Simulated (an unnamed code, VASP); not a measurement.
**Cross-check of AlN between VASP and the unnamed code**

One calculation is typed for both programs; each brings its own data sets. How far apart do they land? The cell is taken from a series of runs on this material, whose earlier steps may have relaxed, scaled, displaced or heated it; both programs get it as it stands.

Main program and level: unnamed code; plane waves, with VASP 6.6.1 beside it; LDA.

## Step 1: The structure

It takes space group P6_3mc (No. 186, hexagonal). Conventional cell: a = 3.060 Å, b = 3.060 Å, c = 4.886 Å, α = 90.00°, β = 90.00°, γ = 120.00°. Al has 4 N at 1.86 to 1.87 Å nearest. Nearest to N lie 4 Al at 1.86 to 1.87 Å. Farther neighbours and most contacts between anions are not listed.

## Step 2: VASP: zone-centre phonons, LDA

Second derivatives magnify differences that forces hide, and they need a tight electronic threshold.

Lines of VASP's logs that name or quote its potential files are left out.

INCAR reads:

```
SYSTEM = AlN
PREC = Accurate
ENCUT = 600
EDIFF = 1E-08
NELM = 120
ISMEAR = 0
SIGMA = 0.01
LREAL = .FALSE.
ALGO = Normal
GGA = PW92
NBANDS = 14
LORBIT = 11
LWAVE = .FALSE.
LCHARG = .FALSE.
ISIF = 2
IBRION = 8
LEPSILON = .TRUE.
LASPH = .TRUE.
GGA_COMPAT = .FALSE.
EFERMI = MIDGAP
```

POSCAR reads:

```
AlN
1.0
    3.0599617622      0.0000000000      0.0000000000
   -1.5299808811      2.6500046206      0.0000000000
    0.0000000000      0.0000000000      4.8856834613
Al N
2 2
Direct
    0.3333333333      0.6666666667      0.9986669888
    0.6666666667      0.3333333333      0.4986669888
    0.3333333333      0.6666666667      0.3813330112
    0.6666666667      0.3333333333      0.8813330112
```

KPOINTS reads:

```
Automatic mesh
0
Gamma
9 9 6
0 0 0
```

The projector-augmented-wave data sets are Al and N (LDA family, release 64).

Run with:

```sh
> export OMP_NUM_THREADS=3
> mpirun -np 1 vasp_std
```

Numbers of over 12 decimals in the logs are rounded to 6 here.

The log of the run:

```text
[banner, memory and clock lines left out]
running    1 mpi-ranks, on    1 nodes
 distrk:  each k-point on    1 cores,    1 groups
 distr:  one band on    1 cores,    1 groups
 Offloading initialized ...    1 GPUs detected
 POSCAR found type information on POSCAR AlN
 POSCAR found :  2 types and       4 ions
|                                                                             |
|               ----> ADVICE to this user running VASP <----                  |
|                                                                             |
|     You enforced a specific xc type in the INCAR file but a different       |
|     [... a line on the potential file left out ...]
|     I HOPE YOU KNOW WHAT YOU ARE DOING!                                     |
|                                                                             |

 LDA part: xc-table for (Slater(with rela. corr.)+PW92), standard interpolation
 POSCAR, INCAR and KPOINTS ok, starting setup
 FFT: planning ... GRIDC
 FFT: planning ... GRID_SOFT
 FFT: planning ... GRID
 WAVECAR not read
 entering main loop
       N       E                     dE             d eps       ncg     rms          rms(c)
DAV:   1     0.490710412359E+02    0.49071E+02   -0.81880E+03  1344   0.115E+03
DAV:   2    -0.341943743814E+02   -0.83265E+02   -0.75956E+02  1822   0.206E+02
DAV:   3    -0.381231642813E+02   -0.39288E+01   -0.39111E+01  1818   0.465E+01
DAV:   4    -0.381463088552E+02   -0.23145E-01   -0.23140E-01  1500   0.435E+00
DAV:   5    -0.381465323459E+02   -0.22349E-03   -0.22348E-03  1782   0.423E-01    0.126E+01
DAV:   6    -0.329408973267E+02    0.52056E+01   -0.14318E+01  1560   0.280E+01    0.452E+00
DAV:   7    -0.328931039142E+02    0.47793E-01   -0.78555E-01  1650   0.569E+00    0.286E+00
DAV:   8    -0.328384723589E+02    0.54632E-01   -0.87232E-02  1566   0.261E+00    0.411E-01
DAV:   9    -0.328330509880E+02    0.54214E-02   -0.12954E-02  1758   0.816E-01    0.213E-01
DAV:  10    -0.328332228441E+02   -0.17186E-03   -0.85458E-04  1566   0.208E-01    0.106E-01
DAV:  11    -0.328331709757E+02    0.51868E-04   -0.10013E-04  1734   0.823E-02    0.201E-02
DAV:  12    -0.328331704162E+02    0.55950E-06   -0.21013E-06  1638   0.115E-02    0.539E-03
DAV:  13    -0.328331702462E+02    0.17000E-06   -0.80479E-07  1770   0.688E-03    0.593E-04
DAV:  14    -0.328331702504E+02   -0.41273E-08   -0.18964E-08  1508   0.112E-03
   1 F= -.32833170E+02 E0= -.32833170E+02  d E =0.000000E+00
 Linear response reoptimize wavefunctions to high precision
DAV:   1    -0.328331702472E+02    0.31447E-08   -0.75573E-09  1716   0.667E-04
DAV:   2    -0.328331702472E+02   -0.10573E-10   -0.10515E-10   978   0.881E-05
 Linear response G [H, r] |phi>, progress :
  Direction:   1
       N       E                     dE             d eps       ncg     rms
RMM:   1    -0.625409604133E+02   -0.62541E+02    0.89666E+01  3270   0.701E+01
RMM:   2    -0.542063417019E+02    0.83346E+01   -0.35455E+00  2265   0.144E+01
RMM:   3    -0.542230742558E+02   -0.16733E-01   -0.35200E-02  2437   0.131E+00
RMM:   4    -0.542226330789E+02    0.44118E-03   -0.64946E-04  2629   0.173E-01
RMM:   5    -0.542225527927E+02    0.80286E-04    0.67103E-04  2605   0.304E-02
RMM:   6    -0.542225542810E+02   -0.14883E-05    0.67088E-04  2672   0.100E-02
RMM:   7    -0.542225543910E+02   -0.10999E-06    0.67045E-04  2665   0.684E-03
RMM:   8    -0.542225666995E+02   -0.12309E-04    0.54845E-04  2242   0.633E-03
RMM:   9    -0.542225695448E+02   -0.28452E-05    0.50119E-04  1904   0.624E-03
RMM:  10    -0.542225855764E+02   -0.16032E-04    0.52341E-04  1897   0.621E-03
RMM:  11    -0.542225779627E+02    0.76137E-05    0.41864E-04  1853   0.621E-03
 Linear response G [H, r] |phi>, progress :
  Direction:   2
       N       E                     dE             d eps       ncg     rms
RMM:   1    -0.672023416111E+02   -0.67202E+02    0.10358E+01  3117   0.690E+01
RMM:   2    -0.620912295451E+02    0.51111E+01   -0.27007E+00  2244   0.127E+01
RMM:   3    -0.621138893522E+02   -0.22660E-01   -0.20177E-02  2425   0.117E+00
RMM:   4    -0.621147336810E+02   -0.84433E-03   -0.41281E-03  2590   0.156E-01
RMM:   5    -0.621147772289E+02   -0.43548E-04   -0.41133E-03  2602   0.267E-02
RMM:   6    -0.621147907592E+02   -0.13530E-04   -0.42368E-03  2705   0.834E-03
RMM:   7    -0.621147907736E+02   -0.14414E-07   -0.42362E-03  2659   0.551E-03
RMM:   8    -0.621147668860E+02    0.23888E-04   -0.39951E-03  2215   0.506E-03
RMM:   9    -0.621147618227E+02    0.50632E-05   -0.39719E-03  1896   0.499E-03
RMM:  10    -0.621147493767E+02    0.12446E-04   -0.33826E-03  1886   0.496E-03
RMM:  11    -0.621147251447E+02    0.24232E-04   -0.35960E-03  1848   0.496E-03
 Linear response G [H, r] |phi>, progress :
  Direction:   3
       N       E                     dE             d eps       ncg     rms
[...]
RMM:   8    -0.412423579754E+00   -0.76981E-10   -0.11733E-07  1451   0.234E-04
RMM:   9    -0.412423579751E+00    0.26664E-11   -0.11868E-07  1403   0.234E-04
RMM:  10    -0.412423579756E+00   -0.51404E-11   -0.13170E-07  1344   0.234E-04
 change of polarisation eV/A/(eV/A) component  3 :    -0.063    -0.041     0.825
 dielectric tensor                  component  3 :    -0.288    -0.185     4.767
 Linear response to external field, progress :
  Direction:   1
[...]
RMM:   6    -0.416439896466E+00   -0.47626E-03   -0.12366E-05  2444   0.236E-02    0.562E-03
RMM:   7    -0.416535556121E+00   -0.95660E-04   -0.66022E-07  2462   0.538E-03    0.136E-03
RMM:   8    -0.416560662848E+00   -0.25107E-04   -0.10944E-07  2514   0.116E-03    0.186E-04
RMM:   9    -0.416561212770E+00   -0.54992E-06   -0.86950E-08  2271   0.340E-04    0.296E-05
RMM:  10    -0.416561092135E+00    0.12063E-06   -0.98403E-08  1696   0.219E-04    0.731E-06
 change of polarisation eV/A/(eV/A) component  3 :    -0.063    -0.040     0.781
 dielectric tensor                  component  3 :    -0.286    -0.184     4.568
 Linear response DOF=            4
 Linear response progress:
  Degree of freedom:   1/  4
       N       E                     dE             d eps       ncg     rms          rms(c)
RMM:   1    -0.668927970800E-02   -0.66893E-02    0.19814E-03 16155   0.783E-01
RMM:   2    -0.606301066626E-02    0.62627E-03   -0.32987E-04 11358   0.137E-01    0.958E-02
RMM:   3    -0.594140675296E-02    0.12160E-03   -0.91450E-05 11925   0.618E-02    0.512E-02
RMM:   4    -0.595986400275E-02   -0.18457E-04   -0.77975E-05 11737   0.576E-02    0.819E-03
RMM:   5    -0.595824548759E-02    0.16185E-05   -0.12306E-06 12410   0.876E-03    0.907E-04
RMM:   6    -0.595818943157E-02    0.56056E-07   -0.10690E-08 12564   0.936E-04    0.397E-04
RMM:   7    -0.595707975099E-02    0.11097E-05   -0.65450E-08 12803   0.535E-04    0.290E-05
RMM:   8    -0.595712383653E-02   -0.44086E-07    0.39418E-08 13063   0.119E-04    0.171E-05
RMM:   9    -0.595709994006E-02    0.23896E-07    0.98219E-08 13139   0.752E-05    0.156E-06
RMM:  10    -0.595709978579E-02    0.15427E-09    0.77319E-08 12397   0.621E-05    0.711E-07
 first order change of Fermi-energy  -0.39618E-05
 force on displaced ion       1 direction 1 : -18.063  -0.000   0.000
 Born effective charge ion    1 direction 1 :   2.505   0.000   0.000
 Linear response progress:
  Degree of freedom:   2/  4
       N       E                     dE             d eps       ncg     rms          rms(c)
RMM:   1    -0.181278221910E-01   -0.18128E-01    0.19535E-02  4832   0.132E+00
RMM:   2    -0.120831089408E-01    0.60447E-02   -0.20884E-03  2809   0.348E-01    0.124E-01
RMM:   3    -0.116898517969E-01    0.39326E-03   -0.87676E-04  2901   0.160E-01    0.534E-02
RMM:   4    -0.116165430143E-01    0.73309E-04   -0.36152E-04  3087   0.405E-02    0.281E-02
RMM:   5    -0.115939246871E-01    0.22618E-04   -0.37052E-04  3142   0.342E-02    0.597E-03
RMM:   6    -0.115668507547E-01    0.27074E-04   -0.11214E-04  3151   0.931E-03    0.159E-03
RMM:   7    -0.115567494923E-01    0.10101E-04   -0.13744E-05  3168   0.237E-03    0.605E-04
RMM:   8    -0.115562507670E-01    0.49873E-06   -0.36348E-06  3189   0.112E-03    0.152E-04
RMM:   9    -0.115560093386E-01    0.24143E-06   -0.71803E-07  3275   0.269E-04    0.210E-05
RMM:  10    -0.115559697045E-01    0.39634E-07   -0.21942E-07  3307   0.893E-05    0.115E-05
RMM:  11    -0.115559690510E-01    0.65344E-09    0.24598E-09  3312   0.757E-05    0.125E-06
 first order change of Fermi-energy  -0.87847E+00
 force on displaced ion       1 direction 3 :   0.000   0.000 -23.377
 Born effective charge ion    1 direction 3 :   0.000   0.000   2.672
 Linear response progress:
  Degree of freedom:   3/  4
       N       E                     dE             d eps       ncg     rms          rms(c)
RMM:   1    -0.234770689135E+00   -0.23477E+00    0.20064E-01 13381   0.322E+00
RMM:   2    -0.234298450591E+00    0.47224E-03   -0.34383E-03 11045   0.419E-01    0.193E-01
RMM:   3    -0.235021804945E+00   -0.72335E-03   -0.10571E-03 10401   0.208E-01    0.945E-02
RMM:   4    -0.236879997367E+00   -0.18582E-02   -0.10200E-03 10838   0.191E-01    0.214E-02
RMM:   5    -0.236844770152E+00    0.35227E-04   -0.28864E-05 12439   0.355E-02    0.235E-03
RMM:   6    -0.236884640811E+00   -0.39871E-04   -0.10058E-06 12682   0.459E-03    0.949E-04
RMM:   7    -0.236886798049E+00   -0.21572E-05   -0.41670E-07 12926   0.109E-03    0.880E-05
RMM:   8    -0.236886252153E+00    0.54590E-06   -0.25947E-07 13189   0.390E-04    0.361E-05
RMM:   9    -0.236886240440E+00    0.11713E-07   -0.47741E-07 13194   0.330E-04    0.306E-06
RMM:  10    -0.236886281480E+00   -0.41040E-07   -0.58098E-07 13217   0.308E-04    0.155E-06
RMM:  11    -0.236886280364E+00    0.11158E-08   -0.58851E-07 11241   0.303E-04    0.347E-07
RMM:  12    -0.236886279021E+00    0.13435E-08   -0.59379E-07  9721   0.302E-04    0.143E-07
RMM:  13    -0.236886278457E+00    0.56403E-09   -0.58709E-07  8912   0.302E-04    0.105E-07
RMM:  14    -0.236886278336E+00    0.12056E-09   -0.59624E-07  8498   0.301E-04    0.475E-08
 first order change of Fermi-energy  -0.38647E-04
 force on displaced ion       3 direction 1 : -18.157   0.000  -0.000
 Born effective charge ion    3 direction 1 :  -2.506  -0.000   0.000
 Linear response progress:
  Degree of freedom:   4/  4
       N       E                     dE             d eps       ncg     rms          rms(c)
RMM:   1    -0.252085999522E+00   -0.25209E+00    0.21293E-01  3380   0.323E+00
RMM:   2    -0.250375775156E+00    0.17102E-02   -0.30447E-03  2804   0.416E-01    0.197E-01
RMM:   3    -0.250435759883E+00   -0.59985E-04   -0.20069E-03  2775   0.254E-01    0.892E-02
RMM:   4    -0.251726937066E+00   -0.12912E-02   -0.95802E-04  2961   0.164E-01    0.231E-02
RMM:   5    -0.251901855882E+00   -0.17492E-03   -0.31327E-05  3054   0.310E-02    0.648E-03
RMM:   6    -0.251980208123E+00   -0.78352E-04   -0.35958E-06  3204   0.658E-03    0.229E-03
RMM:   7    -0.251973267578E+00    0.69405E-05   -0.47703E-07  3099   0.245E-03    0.460E-04
RMM:   8    -0.251975003852E+00   -0.17363E-05   -0.20143E-07  3275   0.593E-04    0.200E-04
RMM:   9    -0.251974581496E+00    0.42236E-06   -0.32055E-07  3249   0.410E-04    0.206E-05
RMM:  10    -0.251974765084E+00   -0.18359E-06   -0.29587E-07  3331   0.296E-04    0.116E-05
RMM:  11    -0.251974756421E+00    0.86632E-08   -0.18142E-07  3336   0.276E-04    0.229E-06
RMM:  12    -0.251974752517E+00    0.39035E-08   -0.16027E-07  3019   0.270E-04    0.102E-06
RMM:  13    -0.251974749663E+00    0.28548E-08   -0.16174E-07  2630   0.269E-04    0.217E-07
RMM:  14    -0.251974748806E+00    0.85627E-09   -0.14715E-07  2391   0.269E-04    0.641E-08
 first order change of Fermi-energy   0.87840E+00
 force on displaced ion       3 direction 3 :   0.000  -0.000 -22.037
 Born effective charge ion    3 direction 3 :   0.000   0.000  -2.672
 Born effective charges drift removed
 Linear response finished
```

(Part 1 of 3 ends here.)

[Lines on the potential files, build, host, timing and source positions are cut from VASP's logs without a mark.]

[Logs are printed without paths, hosts, clocks, repeated set-up lines and the standing remarks that a program may print on its own settings, such as how far it seeks lower states.]

[Hosts, paths, dates, database ids (printed as entryN), source tags and the programs' standing remarks are cut or masked in the printed files.]

[VASP runs that did not converge can be left out without a line of their own.]
